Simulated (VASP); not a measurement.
# ZnPt (P4/mmm) in VASP: vibrations by perturbation theory with PBEsol

Aim: the vibrations by perturbation theory of ZnPt with PBEsol.

All numbers are computed with VASP 6.6.1; they aren't measurements. Logs are shortened: lines on timing, memory, paths and dates and some standing lists are left out, and cuts for length are marked.

### Step 1. The cell of the first run

It takes space group P4/mmm (No. 123, tetragonal). Conventional cell: a = 2.853 Å, b = 2.853 Å, c = 3.497 Å, α = 90.00°, β = 90.00°, γ = 90.00°. Zn (site symmetry 4/mmm) has 8 Pt at 2.67 Å and 6 Zn at 2.85 to 3.50 Å within 3.5 Å. Within 3.5 Å of Pt (site symmetry 4/mmm) lie 8 Zn at 2.67 Å and 6 Pt at 2.85 to 3.50 Å.

### Step 2. Vibrations by perturbation theory, PBEsol (14.23 Å³/atom)

INCAR reads:

```
SYSTEM = ZnPt
  PREC = Accurate
  ENCUT = 520
  EDIFF = 1E-8
  ISMEAR = -1
  SIGMA = 0.08
  LREAL = .FALSE.
  LASPH = .TRUE.
  NELM = 60
  ALGO = Normal
  ISIF = 2
  LWAVE = .FALSE.
  LCHARG = .FALSE.
  GGA = PS
  NBANDS = 18
  IBRION = 8
  NSW = 1
```

KPOINTS reads:

```
regular mesh
0
G
  14 14 12
  0 0 0
```

POSCAR reads:

```
ZnPt
1.0
    2.8531806035      0.0000000000      0.0000000000
    0.0000000000      2.8531806035      0.0000000000
    0.0000000000      0.0000000000      3.4968853975
Zn Pt
1 1
Direct
    0.5000000000      0.5000000000      0.5000000000
    0.0000000000      0.0000000000      0.0000000000
```

Potentials or basis: VASP PAW PBE potentials, release 64 (Zn, Pt).

Run with:

```bash
$ cat potpaw_PBE.64/Zn/POTCAR potpaw_PBE.64/Pt/POTCAR > POTCAR
$ mpirun -np 1 vasp_std > vasp.out
```

OUTCAR:

```text
SYSTEM = ZnPt
   PREC = Accurate
   ENCUT = 520
   EDIFF = 1E-8
   ISMEAR = -1
   LREAL = .FALSE.
   LASPH = .TRUE.
   NELM = 60
   ISIF = 2
   GGA = PS
   IBRION = 8
   NSW = 1

 ion  position               nearest neighbor table
   1  0.500  0.500  0.500-   2 2.67   2 2.67   2 2.67   2 2.67   2 2.67   2 2.67   2 2.67   2 2.67

   2  0.000  0.000  0.000-   1 2.67   1 2.67   1 2.67   1 2.67   1 2.67   1 2.67   1 2.67   1 2.67

  LATTYP: Found a simple tetragonal cell.
 ALAT       =     2.8531806035
 C/A-ratio  =     1.2256095507

  Lattice vectors:

 A1 = (   2.8531806035,   0.0000000000,   0.0000000000)
 A2 = (   0.0000000000,   2.8531806035,   0.0000000000)
 A3 = (   0.0000000000,   0.0000000000,   3.4968853975)

Analysis of symmetry for initial positions (statically):
=====================================================================
 Subroutine PRICEL returns:
 Original cell was already a primitive cell.

 Routine SETGRP: Setting up the symmetry group for a
 simple tetragonal supercell.

 Subroutine GETGRP returns: Found 16 space group operations
 (whereof 16 operations were pure point group operations)
 out of a pool of 16 trial point group operations.

The static configuration has the point symmetry D_4h.

Analysis of symmetry for dynamics (positions and initial velocities):
=====================================================================
 Subroutine PRICEL returns:
 Original cell was already a primitive cell.

 Routine SETGRP: Setting up the symmetry group for a
 simple tetragonal supercell.

 Subroutine GETGRP returns: Found 16 space group operations
 (whereof 16 operations were pure point group operations)
 out of a pool of 16 trial point group operations.

The dynamic configuration has the point symmetry D_4h.

 Subroutine INISYM returns: Found 16 space group operations
 (whereof 16 operations are pure point group operations),
 and found     1 'primitive' translations

----------------------------------------------------------------------------------------

[... 665 lines left out ...]
 VOLUME and BASIS-vectors are now :
 -----------------------------------------------------------------------------
  energy-cutoff  :      520.00
  volume of cell :       28.47
      direct lattice vectors                 reciprocal lattice vectors
     2.853180603  0.000000000  0.000000000     0.350486050  0.000000000  0.000000000
     0.000000000  2.853180603  0.000000000     0.000000000  0.350486050  0.000000000
     0.000000000  0.000000000  3.496885397     0.000000000  0.000000000  0.285968765

 POSITION                                       TOTAL-FORCE (eV/Angst)
 -----------------------------------------------------------------------------------
      1.42659      1.42659      1.74844         0.000000      0.000000      0.000000
      0.00000      0.00000      0.00000         0.000000      0.000000      0.000000
 -----------------------------------------------------------------------------------
    total drift:                                0.000000      0.000000     -0.000000

  FREE ENERGIE OF THE ION-ELECTRON SYSTEM (eV)
  ---------------------------------------------------
  free  energy   TOTEN  =        -9.6757638040 eV

  energy  without entropy=       -9.6664823559  energy(sigma->0) =       -9.67112308

[... ionic steps 2 to 3 ...]

--------------------------------------- Ionic step        4  -------------------------------------------

------------------------ aborting loop because EDIFF is reached ----------------------------------------
[... 11 lines left out ...]
[... ionic steps 8 to 8 ...]

--------------------------------------- Ionic step        9  -------------------------------------------

 Free energy of the ion-electron system (eV)
  ---------------------------------------------------
  ---------------------------------------------------
  free energy    TOTEN  =        -0.26042783 eV

  energy without entropy =       -0.26042784

------------------------ aborting loop because EDIFF is reached ----------------------------------------

 INTERNAL STRAIN TENSOR  FOR ION    2  DIRECTION 3   (eV/Angst):
 -----------------------------------------------------------------------------
    -0.00461  0.00000  0.00000
     0.00000 -0.00461 -0.00000
     0.00000 -0.00000  0.02031

 INTERNAL STRAIN TENSOR FOR ION    2 for displacements in x,y,z  (eV/Angst):
          X           Y           Z          XY          YZ          ZX
  --------------------------------------------------------------------------------
  x     0.00000     0.00000     0.00000     0.00000     0.00000     0.00000
  y     0.00000     0.00000     0.00000     0.00000     0.00000     0.00000
  z     0.00000     0.00000     0.00000     0.00000     0.00000     0.00000

 SECOND DERIVATIVES (NOT SYMMETRIZED)
 ------------------------------------
               1X          1Y          1Z          2X          2Y          2Z
  1X    -4.222333    0.000000    0.000000    4.222333    0.000000    0.000000
  1Y     0.000000   -4.222333    0.000000    0.000000    4.222333    0.000000
  1Z    -0.000000    0.000000   -7.035893    0.000000    0.000000    7.035893
  2X     4.230368    0.000000    0.000000   -4.230368    0.000000    0.000000
  2Y     0.000000    4.230368    0.000000    0.000000   -4.230368    0.000000
  2Z     0.000000   -0.000000    6.971659    0.000000    0.000000   -6.971659

 Eigenvectors and eigenvalues of the dynamical matrix
 ----------------------------------------------------

   1 f  =    5.918747 THz    37.188582 2PiTHz  197.428135 cm-1    24.477958 meV
             X         Y         Z           dx          dy          dz
      1.426590  1.426590  1.748443    -0.000000   -0.000000   -0.866413
      0.000000  0.000000  0.000000     0.000000    0.000000    0.499327
[... 21 lines left out ...]
   6 f/i=    0.011742 THz     0.073777 2PiTHz    0.391670 cm-1     0.048561 meV
             X         Y         Z           dx          dy          dz
      1.426590  1.426590  1.748443     0.000000    0.000000    0.499327
      0.000000  0.000000  0.000000     0.000000    0.000000    0.866413

--------------------------------------------------------------------------------------------------------

 ELASTIC MODULI CONTR FROM IONIC RELAXATION (kBar)
 Direction    XX          YY          ZZ          XY          YZ          ZX
 --------------------------------------------------------------------------------
 XX           0.0000      0.0000      0.0000      0.0000      0.0000      0.0000
 YY           0.0000      0.0000      0.0000      0.0000      0.0000      0.0000
 ZZ           0.0000      0.0000      0.0000      0.0000      0.0000      0.0000
 XY           0.0000      0.0000      0.0000      0.0000      0.0000      0.0000
 YZ           0.0000      0.0000      0.0000      0.0000      0.0000      0.0000
 ZX           0.0000      0.0000      0.0000      0.0000      0.0000      0.0000
 --------------------------------------------------------------------------------
```

stdout:

```text
POSCAR found type information on POSCAR ZnPt
 POSCAR found :  2 types and       2 ions
 scaLAPACK will be used
 -----------------------------------------------------------------------------
|                                                                             |
|                                                                             |
|     You enforced a specific xc type in the INCAR file but a different       |
|     I HOPE YOU KNOW WHAT YOU ARE DOING!                                     |
|                                                                             |
 -----------------------------------------------------------------------------

 LDA part: xc-table for (Slater+PW92), standard interpolation
 POSCAR, INCAR and KPOINTS ok, starting setup
 FFT: planning ... GRIDC
 FFT: planning ... GRID_SOFT
 FFT: planning ... GRID
 WAVECAR not read
 entering main loop
 Linear response reoptimize wavefunctions to high precision
 Linear response DOF=           4
 Linear response progress:
 first order change of Fermi-energy  -0.84122E-04
 force on displaced ion       1 direction 1 :  -4.222   0.000   0.000
 Linear response progress:
 first order change of Fermi-energy  -0.61466E-04
 force on displaced ion       1 direction 3 :  -0.000  -0.000  -7.036
 Linear response progress:
 first order change of Fermi-energy   0.81135E-03
 force on displaced ion       2 direction 1 :  -4.230   0.000   0.000
 Linear response progress:
 first order change of Fermi-energy   0.71022E-03
 force on displaced ion       2 direction 3 :   0.000  -0.000  -6.972
 Linear response finished
```

Run time: 5.9 min. Hardware: 1 thread of Intel Xeon Platinum 8559C (Emerald Rapids), shared host; peak memory 0.79 GiB.

Results:

```
Highest phonon frequency at Γ : 197 cm⁻¹
```

Phonon frequencies in cm⁻¹ (negative: imaginary):
| q point | frequencies |
| --- | --- |
| (0.000, 0.000, 0.000) | 0 0 0 153 153 197 |

Caveat: the cell stands under pressure or tension, which shifts response properties; the PAW data sets were made with another functional, which shifts forces and pressure a little; spin-orbit coupling is left out, which moves the levels of the heavy elements.
